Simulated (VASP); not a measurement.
A run of VASP 6.6.1:

The input INCAR:

```
PREC = Accurate
ENCUT = 520
EDIFF = 1E-7
ISMEAR = -1
SIGMA = 0.05
LREAL = False
LASPH = True
NELM = 120
ALGO = Normal
ISIF = 2
LWAVE = False
LCHARG = False
ISPIN = 2
MAGMOM = 1 1 1 1 0 0 0 0 0 0 0 0
LORBIT = 11
LMAXMIX = 4
GGA = PE
NBANDS = 58
```

File KPOINTS:

```
Automatic mesh
0
Gamma
  5 5 5
```

POSCAR

```
NiPS
1.0
    5.5386000000      0.0000000000      0.0000000000
    0.0000000000      5.5386000000      0.0000000000
    0.0000000000      0.0000000000      5.5386000000
Ni S P
4 4 4
Direct
    0.0000000000      0.5000000000      0.5000000000
    0.5000000000      0.5000000000      0.0000000000
    0.5000000000      0.0000000000      0.5000000000
    0.0000000000      0.0000000000      0.0000000000
    0.6118000000      0.8882000000      0.1118000000
    0.8882000000      0.1118000000      0.6118000000
    0.1118000000      0.6118000000      0.8882000000
    0.3882000000      0.3882000000      0.3882000000
    0.3882000000      0.1118000000      0.8882000000
    0.1118000000      0.8882000000      0.3882000000
    0.8882000000      0.3882000000      0.1118000000
    0.6118000000      0.6118000000      0.6118000000
```

Potentials or basis: VASP PAW PBE potentials, release 64 (Ni, S, P).

The run is started by

```bash
$ cat potpaw_PBE.64/Ni/POTCAR potpaw_PBE.64/S/POTCAR potpaw_PBE.64/P/POTCAR > POTCAR
$ mpirun -np 1 vasp_std > vasp.out
```

Hardware: 1 thread of Intel(R) Xeon(R) Platinum 8259CL CPU @ 2.50GHz (Skylake/Cascade Lake), with other jobs on the host.

Estimate the wall time of this run.

It took 5.3 min on 1 thread of Intel(R) Xeon(R) Platinum 8259CL CPU @ 2.50GHz (Skylake/Cascade Lake), with other jobs on the host, peak memory 0.4 GiB. Counts: scf iterations 20, k points 11.
